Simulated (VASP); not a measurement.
# CoSi6Ni2 in VASP: reference runs

Aim: a first look at CoSi6Ni2 with PBE, on the cell as given.

All numbers are computed with VASP 6.6.1; they aren't measurements. Logs are shortened: lines on timing, memory, paths and dates and some standing lists are left out, and cuts for length are marked.

**1. The undisturbed crystal**

The cell holds a slab with vacuum, 9 atoms: a = 3.770 Å, b = 3.770 Å, c = 22.771 Å, α = 90.00°, β = 90.00°, γ = 120.00°.

**2. Single point, PBE, collinear spin, ferromagnetic start (the (0 0 1) slab of CoSi4Ni, cut from the database cell, not relaxed)**

Contents of INCAR:

```
PREC     = Accurate       # precision mode
ENCUT    = 520            # plane-wave cutoff, eV
EDIFF    = 1E-7           # SCF threshold, eV
ISMEAR   = -1             # smearing method
SIGMA    = 0.05           # smearing width, eV
LREAL    = F              # projectors in reciprocal space
LASPH    = T              # aspherical terms in the spheres
NELM     = 120            # most SCF steps
ALGO     = Normal         # electronic algorithm
ISIF     = 2              # what is computed and relaxed
LWAVE    = F              # write WAVECAR
LCHARG   = F              # write CHGCAR
ISPIN    = 2              # spin polarisation
MAGMOM   = 0 0 0 0 0 0 1 1 2 # initial moments
LORBIT   = 11             # projections on sites
LMAXMIX  = 4              # l up to which the mixer works
LDIPOL   = T            
IDIPOL   = 3            
DIPOL    = 0.5 0.5 0.500
GGA      = PE             # functional
NBANDS   = 40             # bands
```

Contents of KPOINTS:

```
Automatic mesh
0
Gamma
  8 8 1
```

Contents of POSCAR:

```
CoSi6Ni2
1.0
    3.7704174394      0.0000000000      0.0000000000
   -1.8852087197      3.2652772854      0.0000000000
    0.0000000000      0.0000000000     22.7708028202
Si Ni Co
6 2 1
Direct
    0.0000000000      0.0000000000      0.3293691513
    0.6666666667      0.3333333333      0.4000500552
    0.3333333333      0.6666666667      0.4677947082
    0.0000000000      0.0000000000      0.5322052918
    0.6666666667      0.3333333333      0.5999499448
    0.3333333333      0.6666666667      0.6706308487
    0.3333333333      0.6666666667      0.3647096032
    0.0000000000      0.0000000000      0.6352903968
    0.6666666667      0.3333333333      0.5000000000
```

Potentials or basis: VASP PAW PBE potentials, release 64 (Si, Ni, Co).

On the command line:

```bash
cat potpaw_PBE.64/Si/POTCAR potpaw_PBE.64/Ni/POTCAR potpaw_PBE.64/Co/POTCAR > POTCAR
mpirun -np 1 vasp_std > vasp.out
```

OUTCAR:

```text
PREC = Accurate
   ENCUT = 520
   EDIFF = 1E-7
   ISMEAR = -1
   LREAL = F
   LASPH = T
   NELM = 120
   ISIF = 2
   ISPIN = 2
   LORBIT = 11
   GGA = PE

 ion  position               nearest neighbor table
   1  0.000  0.000  0.329-   7 2.32   7 2.32   7 2.32   2 2.71   2 2.71   2 2.71
   2  0.667  0.333  0.400-   9 2.28   7 2.32   7 2.32   7 2.32   3 2.67   3 2.67   3 2.67   1 2.71
                             1 2.71   1 2.71
   3  0.333  0.667  0.468-   9 2.30   9 2.30   9 2.30   7 2.35   4 2.62   4 2.62   4 2.62   2 2.67
                             2 2.67   2 2.67
   4  0.000  0.000  0.532-   9 2.30   9 2.30   9 2.30   8 2.35   3 2.62   3 2.62   3 2.62   5 2.67
                             5 2.67   5 2.67
   5  0.667  0.333  0.600-   9 2.28   8 2.32   8 2.32   8 2.32   4 2.67   4 2.67   4 2.67   6 2.71
                             6 2.71   6 2.71
   6  0.333  0.667  0.671-   8 2.32   8 2.32   8 2.32   5 2.71   5 2.71   5 2.71
   7  0.333  0.667  0.365-   1 2.32   1 2.32   1 2.32   2 2.32   2 2.32   2 2.32   3 2.35
   8  0.000  0.000  0.635-   6 2.32   6 2.32   6 2.32   5 2.32   5 2.32   5 2.32   4 2.35
   9  0.667  0.333  0.500-   2 2.28   5 2.28   4 2.30   3 2.30   3 2.30   4 2.30   4 2.30   3 2.30

  LATTYP: Found a hexagonal cell.
 ALAT       =     3.7704174394
 C/A-ratio  =     6.0393320332

  Lattice vectors:

 A1 = (   3.7704174394,   0.0000000000,   0.0000000000)
 A2 = (  -1.8852087197,   3.2652772854,   0.0000000000)
 A3 = (   0.0000000000,   0.0000000000,  22.7708028202)

Analysis of symmetry for initial positions (statically):
=====================================================================
 Subroutine PRICEL returns:
 Original cell was already a primitive cell.

 Routine SETGRP: Setting up the symmetry group for a
 hexagonal supercell.

 Subroutine GETGRP returns: Found 12 space group operations
 (whereof  6 operations were pure point group operations)
 out of a pool of 24 trial point group operations.

The static configuration has the point symmetry C_3v.
 The point group associated with its full space group is D_3d.

Analysis of symmetry for dynamics (positions and initial velocities):
=====================================================================
 Subroutine PRICEL returns:
 Original cell was already a primitive cell.

 Routine SETGRP: Setting up the symmetry group for a
 hexagonal supercell.

 Subroutine GETGRP returns: Found 12 space group operations
 (whereof  6 operations were pure point group operations)
 out of a pool of 24 trial point group operations.

The dynamic configuration has the point symmetry C_3v.
 The point group associated with its full space group is D_3d.

Analysis of structural, dynamic, and magnetic symmetry:
[... 175 lines left out ...]
 k-point     1 :       0.0000    0.0000    0.0000
  band No.  band energies     occupation
      1     -11.6587      1.00000
      2     -10.4787      1.00000
      3      -9.0532      1.00000
      4      -6.6648      1.00000
      5      -4.6214      1.00000
      6      -2.9007      1.00000
[... 399 lines left out ...]
     37       7.2788      0.00000
     38       7.9000      0.00000
 Fermi energy:         1.5348859660

 spin component 2

 k-point     1 :       0.0000    0.0000    0.0000
  band No.  band energies     occupation
      1     -11.6587      1.00000
      2     -10.4787      1.00000
      3      -9.0532      1.00000
      4      -6.6648      1.00000
      5      -4.6214      1.00000
      6      -2.9007      1.00000
[... 399 lines left out ...]
     37       7.2788      0.00000
     38       7.8999      0.00000
 [bands above 38 left out]

------------------------ aborting loop because EDIFF is reached ----------------------------------------

 vacuum level on the upper side and lower side of the slab       (xc-potential included)         0.001         0.002

  FORCE on cell =-STRESS in cart. coord.  units (eV):
  Direction    XX          YY          ZZ          XY          YZ          ZX
  --------------------------------------------------------------------------------------
  -------------------------------------------------------------------------------------
  Total        1.1536121      1.1536121      0.7588634      0.0000000      0.0000000      0.0000000
  in kB        6.5929920      6.5929920      4.3369693      0.0000000      0.0000000      0.0000000
  external PRESSURE =       5.8409845 kB  Pullay stress =       0.0000000 kB

 VOLUME and BASIS-vectors are now :
 -----------------------------------------------------------------------------
  energy-cutoff  :      520.00
  volume of cell :      280.34
      direct lattice vectors                 reciprocal lattice vectors
     3.770417439  0.000000000  0.000000000     0.265222622  0.153126352  0.000000000
    -1.885208720  3.265277285  0.000000000     0.000000000  0.306252705  0.000000000
     0.000000000  0.000000000 22.770802820     0.000000000  0.000000000  0.043915887

 POSITION                                       TOTAL-FORCE (eV/Angst)
 -----------------------------------------------------------------------------------
      0.00000      0.00000      7.50000        -0.000000      0.000000      0.731362
      1.88521      1.08843      9.10946        -0.000000      0.000000     -0.453388
     -0.00000      2.17685     10.65206         0.000000      0.000000     -0.280342
      0.00000      0.00000     12.11874        -0.000000     -0.000000      0.280342
      1.88521      1.08843     13.66134         0.000000     -0.000000      0.453388
     -0.00000      2.17685     15.27080         0.000000     -0.000000     -0.731362
     -0.00000      2.17685      8.30473        -0.000000     -0.000000     -0.646181
      0.00000      0.00000     14.46607         0.000000     -0.000000      0.646181
      1.88521      1.08843     11.38540         0.000000     -0.000000      0.000000
 -----------------------------------------------------------------------------------
    total drift:                               -0.000000     -0.000000     -0.000418

  FREE ENERGIE OF THE ION-ELECTRON SYSTEM (eV)
  ---------------------------------------------------
  free  energy   TOTEN  =       -52.5312395779 eV

  energy  without entropy=      -52.5113266264  energy(sigma->0) =      -52.52128310

 vacuum level on the upper side and lower side of the slab         6.174         6.174

 total charge

# of ion       s       p       d       tot
------------------------------------------
    1        0.825   0.755   0.000   1.580
    2        0.724   0.877   0.000   1.601
    3        0.721   0.873   0.000   1.594
    4        0.721   0.873   0.000   1.594
    5        0.724   0.877   0.000   1.601
    6        0.825   0.755   0.000   1.580
    7        0.567   0.708   8.436   9.711
    8        0.567   0.708   8.436   9.711
    9        0.548   0.798   7.607   8.953
--------------------------------------------------
tot          6.223   7.223  24.480  37.926

 magnetization (x)

# of ion       s       p       d       tot
------------------------------------------
    1        0.000  -0.000   0.000  -0.000
    2        0.000   0.000   0.000   0.000
    3        0.000   0.000   0.000   0.000
    4        0.000   0.000   0.000   0.000
    5        0.000   0.000   0.000   0.000
    6        0.000  -0.000   0.000  -0.000
    7        0.000   0.000   0.000   0.000
    8        0.000   0.000   0.000   0.000
    9       -0.000   0.000   0.000   0.000
--------------------------------------------------
tot          0.000   0.000   0.000   0.000
```

OSZICAR:

```text
N       E                     dE             d eps       ncg     rms          rms(c)
DAV:   1     0.340086922815E+03    0.34009E+03   -0.20489E+04  1600   0.114E+03
DAV:   2    -0.265177325370E+02   -0.36660E+03   -0.34796E+03  1768   0.272E+02
DAV:   3    -0.566760446958E+02   -0.30158E+02   -0.29514E+02  1960   0.998E+01
DAV:   4    -0.577373723550E+02   -0.10613E+01   -0.10565E+01  2120   0.185E+01
[... 25 lines left out ...]
DAV:  30    -0.525312370719E+02   -0.76233E-05   -0.28776E-07  1632   0.173E-03    0.115E-03
DAV:  31    -0.525312394944E+02   -0.24225E-05   -0.27190E-07  1632   0.184E-03    0.423E-04
DAV:  32    -0.525312397738E+02   -0.27943E-06   -0.42370E-08  1480   0.836E-04    0.198E-04
DAV:  33    -0.525312396509E+02    0.12296E-06   -0.30035E-08  1472   0.509E-04    0.105E-04
DAV:  34    -0.525312395779E+02    0.72989E-07   -0.30068E-09  1384   0.277E-04
   1 F= -.52531240E+02 E0= -.52521283E+02  d E =-.199130E-01  mag=    -0.0000
```

It took 6.5 min on 1 thread of Intel Xeon 6975P-C (Granite Rapids), shared host; peak memory 0.55 GiB.

What came out:

```
Free energy                                           : -52.5312 eV
Largest force                                         : 0.731 eV/Å
Band gap on the k mesh                                : none (metal or under the smearing width)
Net moment                                            : 0.00 μB per cell
Valence electrons inside the program's atomic spheres : Si 1.58, 1.60, 1.59; Ni 9.71; Co 8.95
```

Forces in eV/Å, atoms in the order of the input:
```
Si   0.000  0.000  0.731
Si   0.000  0.000 -0.453
Si   0.000  0.000 -0.280
Si   0.000  0.000  0.280
Si   0.000  0.000  0.453
Si   0.000  0.000 -0.731
Ni   0.000  0.000 -0.646
Ni   0.000  0.000  0.646
Co   0.000  0.000  0.000
```

Levels at points of the mesh, in eV from the Fermi level:
Spin up:
| k point | band 25 | band 26 | band 27 | band 28 | band 29 | band 30 |
| --- | --- | --- | --- | --- | --- | --- |
| (0.00, 0.00, 0.00) | 1.36 | 1.49 | 1.60 | 2.37 | 2.37 | 2.57 |
| (0.50, 0.00, 0.00) | -1.30 | -1.26 | -1.12 | 0.31 | 0.80 | 1.33 |
Spin down:
```csv
k point,band 24,band 25,band 26,band 27,band 28,band 29,band 30,band 31
"(0.00, 0.00, 0.00)",1.36,1.36,1.49,1.60,2.37,2.37,2.57,2.64
"(0.50, 0.00, 0.00)",-1.46,-1.30,-1.26,-1.12,0.31,0.80,1.33,1.60
```

Caveat: the starting moments collapsed, and a magnetic state may lie lower.
